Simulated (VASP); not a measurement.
**YN: molecular dynamics**

Wanted: temperature, pressure and structure of YN along a short trajectory. The start is a cell from a database of measured crystal structures.

Method: PBE; plane waves and PAW (Y_sv, N), in VASP 6.6.1.

Most raw output is cut from this account.

## (1) Set-up

Symmetry: Fm-3m, No. 225, cubic system. Conventional cell: a = 4.877 Å, b = 4.877 Å, c = 4.877 Å, α = 90.00°, β = 90.00°, γ = 90.00°. Nearest to Y lie 6 N at 2.44 Å. Nearest to N lie 6 Y at 2.44 Å. Farther neighbours and most contacts between anions are not listed.

## (2) Relax the host

The later steps need the crystal at this functional's own lattice; a raised cutoff keeps the stress reliable while the cell changes.

The input, INCAR:

```
SYSTEM = YN
PREC = Accurate
ENCUT = 520
EDIFF = 1E-06
NELM = 120
ISMEAR = 0
SIGMA = 0.1
LREAL = .FALSE.
ALGO = Normal
GGA = PE
NBANDS = 14
LORBIT = 11
LWAVE = .FALSE.
LCHARG = .FALSE.
KPAR = 4
IBRION = 2
NSW = 40
ISIF = 3
EDIFFG = -0.02
POTIM = 0.4
```

The input, POSCAR:

```
YN
1.0
    0.0000000000      2.4385000000      2.4385000000
    2.4385000000      0.0000000000      2.4385000000
    2.4385000000      2.4385000000      0.0000000000
Y N
1 1
Direct
    0.0000000000      0.0000000000      0.0000000000
    0.5000000000      0.5000000000      0.5000000000
```

The input, KPOINTS:

```
Automatic mesh
0
Gamma
7 7 7
0 0 0
```

Potentials, in the order of the species: Y_sv and N (PBE family, release 64).

Launch:

```console
$ mpirun -np 4 vasp_std
```

Elapsed: 29 s, on 4 MPI ranks of AMD EPYC 7R43, shared host; peak memory 0.58 GiB.

The gap is read on the k-mesh alone, so it is an upper bound where the band edges lie off the mesh. The run keeps the 48 symmetry operations of its start, so it cannot find a distortion of lower symmetry.

The steps of the relaxation:

```csv
step,energy less that of the first step (eV),largest force (eV/Å),pressure (GPa),volume (Å³)
1,0.0000,0.0000,2.85,29.00
2,-0.0021,0.0000,-1.96,29.87
3,-0.0044,0.0000,0.01,29.50
```

| conventional cell, symmetrised | before | after | change |
| --- | --- | --- | --- |
| a (Å) | 4.877 | 4.905 | +0.6 % |
| b (Å) | 4.877 | 4.905 | +0.6 % |
| c (Å) | 4.877 | 4.905 | +0.6 % |
| volume (Å³/atom) | 14.50 | 14.75 | +1.7 % |

The relaxed structure:

```cif
data_structure
_symmetry_space_group_name_H-M 'P 1'
_symmetry_Int_Tables_number 1
_cell_length_a 3.4683
_cell_length_b 3.4683
_cell_length_c 3.4683
_cell_angle_alpha 60.000
_cell_angle_beta 60.000
_cell_angle_gamma 60.000
_cell_volume 29.50
loop_
_atom_site_label
_atom_site_type_symbol
_atom_site_fract_x
_atom_site_fract_y
_atom_site_fract_z
_atom_site_occupancy
Y1 Y 0.00000 0.00000 0.00000 1
N2 N 0.50000 0.50000 0.50000 1
```

Numbers from this step:

| Property | Result |
| --- | --- |
| electronic cycles | 29 |
| electrons | 16 |
| free energy (TOTEN) | -18.23 eV |
| energy at zero smearing | -18.22 eV |
| Fermi energy | 4.240 eV |
| metallic | no |
| gap on the k-mesh | 0.2970 eV |
| least direct gap on the k-mesh | 0.7209 eV |

The run ended after 3 ionic steps, 0.004 eV below its first step, once forces and stress met EDIFFG = -0.02.

## (3) Molecular dynamics

System of this step: YN. The structure is cubic, space group Fm-3m (No. 225). The conventional cell has a = 4.905 Å, b = 4.905 Å, c = 4.905 Å, α = 90.00°, β = 90.00°, γ = 90.00°. Nearest to Y lie 6 N at 2.45 Å. Nearest to N lie 6 Y at 2.45 Å. Farther neighbours and most contacts between anions are not listed.

Few k-points, a looser threshold and, at fixed cell, a modest cutoff make many steps affordable, at some cost in the accuracy of forces and more in that of pressure. The electronic smearing is set to the highest ionic temperature of the stage, and to no less than 300 K.

The input, INCAR:

```
SYSTEM = YN
PREC = Normal
ENCUT = 340
EDIFF = 1E-04
NELM = 120
ISMEAR = -1
SIGMA = 0.1551
LREAL = Auto
ALGO = VeryFast
GGA = PE
NBANDS = 120
LWAVE = .FALSE.
LCHARG = .FALSE.
NCORE = 4
IBRION = 0
NSW = 250
POTIM = 1
TEBEG = 1800
TEEND = 1800
ISYM = 0
ISIF = 2
NELMIN = 4
MAXMIX = 40
NBLOCK = 1
RANDOM_SEED = 532401 0 0
NWRITE = 1
MDALGO = 1
ANDERSEN_PROB = 0
```

The input, POSCAR:

```
YN
1.0
    0.0000000000      4.9049660814      4.9049660814
    4.9049660814      0.0000000000      4.9049660814
    7.3574491221      7.3574491221      0.0000000000
Y N
12 12
Direct
    0.0000000000      0.0000000000      0.0000000000
    0.0000000000      0.0000000000      0.3333333333
    0.0000000000      0.0000000000      0.6666666667
    0.0000000000      0.5000000000      0.0000000000
    0.0000000000      0.5000000000      0.3333333333
    0.0000000000      0.5000000000      0.6666666667
    0.5000000000      0.0000000000      0.0000000000
    0.5000000000      0.0000000000      0.3333333333
    0.5000000000      0.0000000000      0.6666666667
    0.5000000000      0.5000000000      0.0000000000
    0.5000000000      0.5000000000      0.3333333333
    0.5000000000      0.5000000000      0.6666666667
    0.2500000000      0.2500000000      0.1666666667
    0.2500000000      0.2500000000      0.5000000000
    0.2500000000      0.2500000000      0.8333333333
    0.2500000000      0.7500000000      0.1666666667
    0.2500000000      0.7500000000      0.5000000000
    0.2500000000      0.7500000000      0.8333333333
    0.7500000000      0.2500000000      0.1666666667
    0.7500000000      0.2500000000      0.5000000000
    0.7500000000      0.2500000000      0.8333333333
    0.7500000000      0.7500000000      0.1666666667
    0.7500000000      0.7500000000      0.5000000000
    0.7500000000      0.7500000000      0.8333333333
```

The input, KPOINTS:

```
Automatic mesh
0
Gamma
1 1 1
0 0 0
```

Launch:

```console
$ mpirun -np 4 vasp_gam
```

Elapsed: 22 min, on 4 MPI ranks; peak memory 0.43 GiB.

Rows from the run:

| time (fs) | T (K) | potential (meV/atom) | conserved (meV/atom) |
| --- | --- | --- | --- |
| 1.0 | 1800 | 0.0 | 0.00 |
| 18.0 | 1054 | 92.5 | 0.12 |
| 34.0 | 760 | 128.8 | 0.04 |
| 51.0 | 723 | 133.5 | 0.00 |
| 67.0 | 1119 | 84.3 | -0.02 |
| 84.0 | 1576 | 27.7 | -0.06 |
| 101.0 | 1236 | 69.8 | -0.09 |
| 117.0 | 1401 | 49.2 | -0.16 |
| 134.0 | 1195 | 74.8 | -0.17 |
| 150.0 | 1101 | 86.4 | -0.28 |
| 167.0 | 1138 | 81.7 | -0.30 |
| 184.0 | 1184 | 75.9 | -0.37 |
| 200.0 | 1364 | 53.6 | -0.42 |
| 217.0 | 1328 | 58.1 | -0.41 |
| 233.0 | 1045 | 93.0 | -0.43 |
| 250.0 | 1048 | 92.6 | -0.51 |

Mean square displacement at the end: Y 0.045 Å², N 0.11 Å².

Positions (Å) and forces (eV/Å) at 250.0 fs:

```xyz
24
Lattice="0.000 4.905 4.905 4.905 0.000 4.905 7.357 7.357 0.000" Properties=species:S:1:pos:R:3:forces:R:3 pbc="T T T"
Y     4.931    4.816    9.691    0.680    1.469    0.839
Y     7.452    2.589    4.941   -0.805   -0.002    0.157
Y     5.036    5.145    0.199   -2.270   -2.614   -1.240
Y     9.805    7.370    2.559    0.136   -0.590   -2.670
Y     5.105    7.397    7.056   -1.222   -0.449    3.294
Y     7.309    9.641    7.431    0.711    3.029   -0.006
Y     7.366    9.735    2.392   -0.431    0.458   -0.859
Y     7.347    4.976    7.320   -1.261   -0.995   -0.789
Y     9.769    7.506    7.481    1.205   -1.211   -0.008
Y     2.421    2.398    4.763    1.179    1.422    0.419
Y     4.730    4.842    4.912    1.569    0.019   -0.626
Y     7.605    7.417    4.758   -6.627   -0.765    1.298
N     2.217    2.279    2.454    0.649   -0.344    0.536
N     4.527    4.744    2.572    2.227   -0.593   -0.406
N     7.191    7.251    2.690   -0.076   -0.262   -1.346
N     4.711    2.487    5.011   -0.331   -1.631    0.294
N     7.070    4.918    4.955    0.271   -1.269    0.609
N     9.547    7.243    5.039    4.485    1.272    0.353
N     2.186    4.638    5.089    0.506    0.211    0.143
N     4.896    7.167    5.017   -1.688    0.466   -1.096
N     7.139    9.825    5.070    1.518   -0.787    0.156
N     4.738    4.631    7.462   -0.424    0.909    0.252
N     7.381    7.137    7.501   -0.966    1.661    0.609
N     9.454    9.622    7.666    0.977    0.588    0.093
```

Numbers from this step:

```
electronic cycles                          : 1274
electrons                                  : 192
mean temperature over the second half      : 1197 K
mean potential energy over the second half : -8.879 eV/atom
drift of conserved energy                  : -2.657 meV/atom/ps
```

Second half of the stage. Pair distribution g(r) against r; read off at these points:

```
r (Å)    Y-Y      Y-N     N-N
1.750      0        0       0
2.000      0    0.150       0
2.250      0     4.08       0
2.500      0     3.25       0
2.750      0     1.56       0
3.000      0    0.337   0.206
3.250   2.26  0.00833    2.61
3.386   6.33   0.0120    4.38
3.500   5.77    0.006    5.32
3.750  0.882    0.354    1.29
4.000      0    0.841  0.0553
4.250      0     1.60  6.7e-4
4.500  0.028     1.14   0.141
4.750  0.854    0.120   0.909
4.843   1.43    0.103    1.25
5.000   1.15    0.468    1.14
5.250  0.187     2.20   0.164
5.443      0     3.02   0.106
5.500      0     2.83   0.172
5.750   1.30     1.66    1.36
```

From every step, with the plain mean of all displacements taken off; figures from the saved frames alone differ a little. Mean square displacement against time:

| time (fs) | Y (Å²) | N (Å²) |
| --- | --- | --- |
| 10 | 0.00610 | 0.0207 |
| 20 | 0.0224 | 0.0527 |
| 30 | 0.0441 | 0.0654 |
| 40 | 0.0647 | 0.065 |
| 50 | 0.0762 | 0.0580 |
| 60 | 0.0755 | 0.0566 |
| 70 | 0.0669 | 0.0633 |
| 80 | 0.058 | 0.0637 |
| 90 | 0.0528 | 0.0679 |
| 100 | 0.0495 | 0.0802 |
| 110 | 0.0452 | 0.0753 |
| 120 | 0.0435 | 0.0625 |
| 130 | 0.0464 | 0.0625 |
| 140 | 0.0511 | 0.0715 |
| 150 | 0.0526 | 0.0842 |
| 160 | 0.0508 | 0.0864 |
| 170 | 0.0498 | 0.0721 |
| 180 | 0.0525 | 0.0621 |
| 190 | 0.0561 | 0.0599 |
| 200 | 0.0562 | 0.0571 |
| 210 | 0.0547 | 0.0686 |
| 220 | 0.0558 | 0.0903 |
| 230 | 0.0611 | 0.0936 |
| 240 | 0.0678 | 0.0722 |

## (4) Molecular dynamics, bad settings

The input, INCAR:

```
SYSTEM = YN
PREC = Normal
ENCUT = 120
EDIFF = 1E-04
NELM = 60
ISMEAR = -1
SIGMA = 0.1551
LREAL = Auto
ALGO = Fast
GGA = PE
NBANDS = 120
LWAVE = .FALSE.
LCHARG = .FALSE.
NCORE = 4
IBRION = 0
NSW = 30
POTIM = 1
TEBEG = 600
MDALGO = 1
ANDERSEN_PROB = 0
ISYM = 0
NWRITE = 1
```

POSCAR is that of step 3.

KPOINTS is that of step 3.

Launch:

```console
$ mpirun -np 4 vasp_gam
```

The job ended after 46 s (4 MPI ranks; peak memory 0.33 GiB; 3 min of CPU time).

The fault in the input: cutoff far too low. The run ended without an error.

## (5) Summary of results

- stage 1 (nve, 1800 to 1800 K): mean temperature over the second half 1197 K

**Reading.** Over the second half of the last stage the temperature averages 1197 K (started at 1800 K, with no thermostat). The stage lasts 249 fs, and over its second half the mean square displacements average 0.055 Å² for Y and 0.073 Å² for N. In the last stage all atoms vibrate about fixed places. The run is short and the cell small, so averages carry sampling noise and a crystal can overheat past its melting point. Pair distances beyond half the cell's width count periodic images.

[Lines on the potential files, build, host, timing and source positions are cut from VASP's logs without a mark.]

[Logs are printed without paths, hosts, clocks, repeated set-up lines and the standing remarks that a program may print on its own settings, such as how far it seeks lower states.]

[Hosts, paths, dates, database ids (printed as entryN), source tags and the programs' standing remarks are cut or masked in the printed files.]

[Runs that stopped without an error message from VASP are left out.]
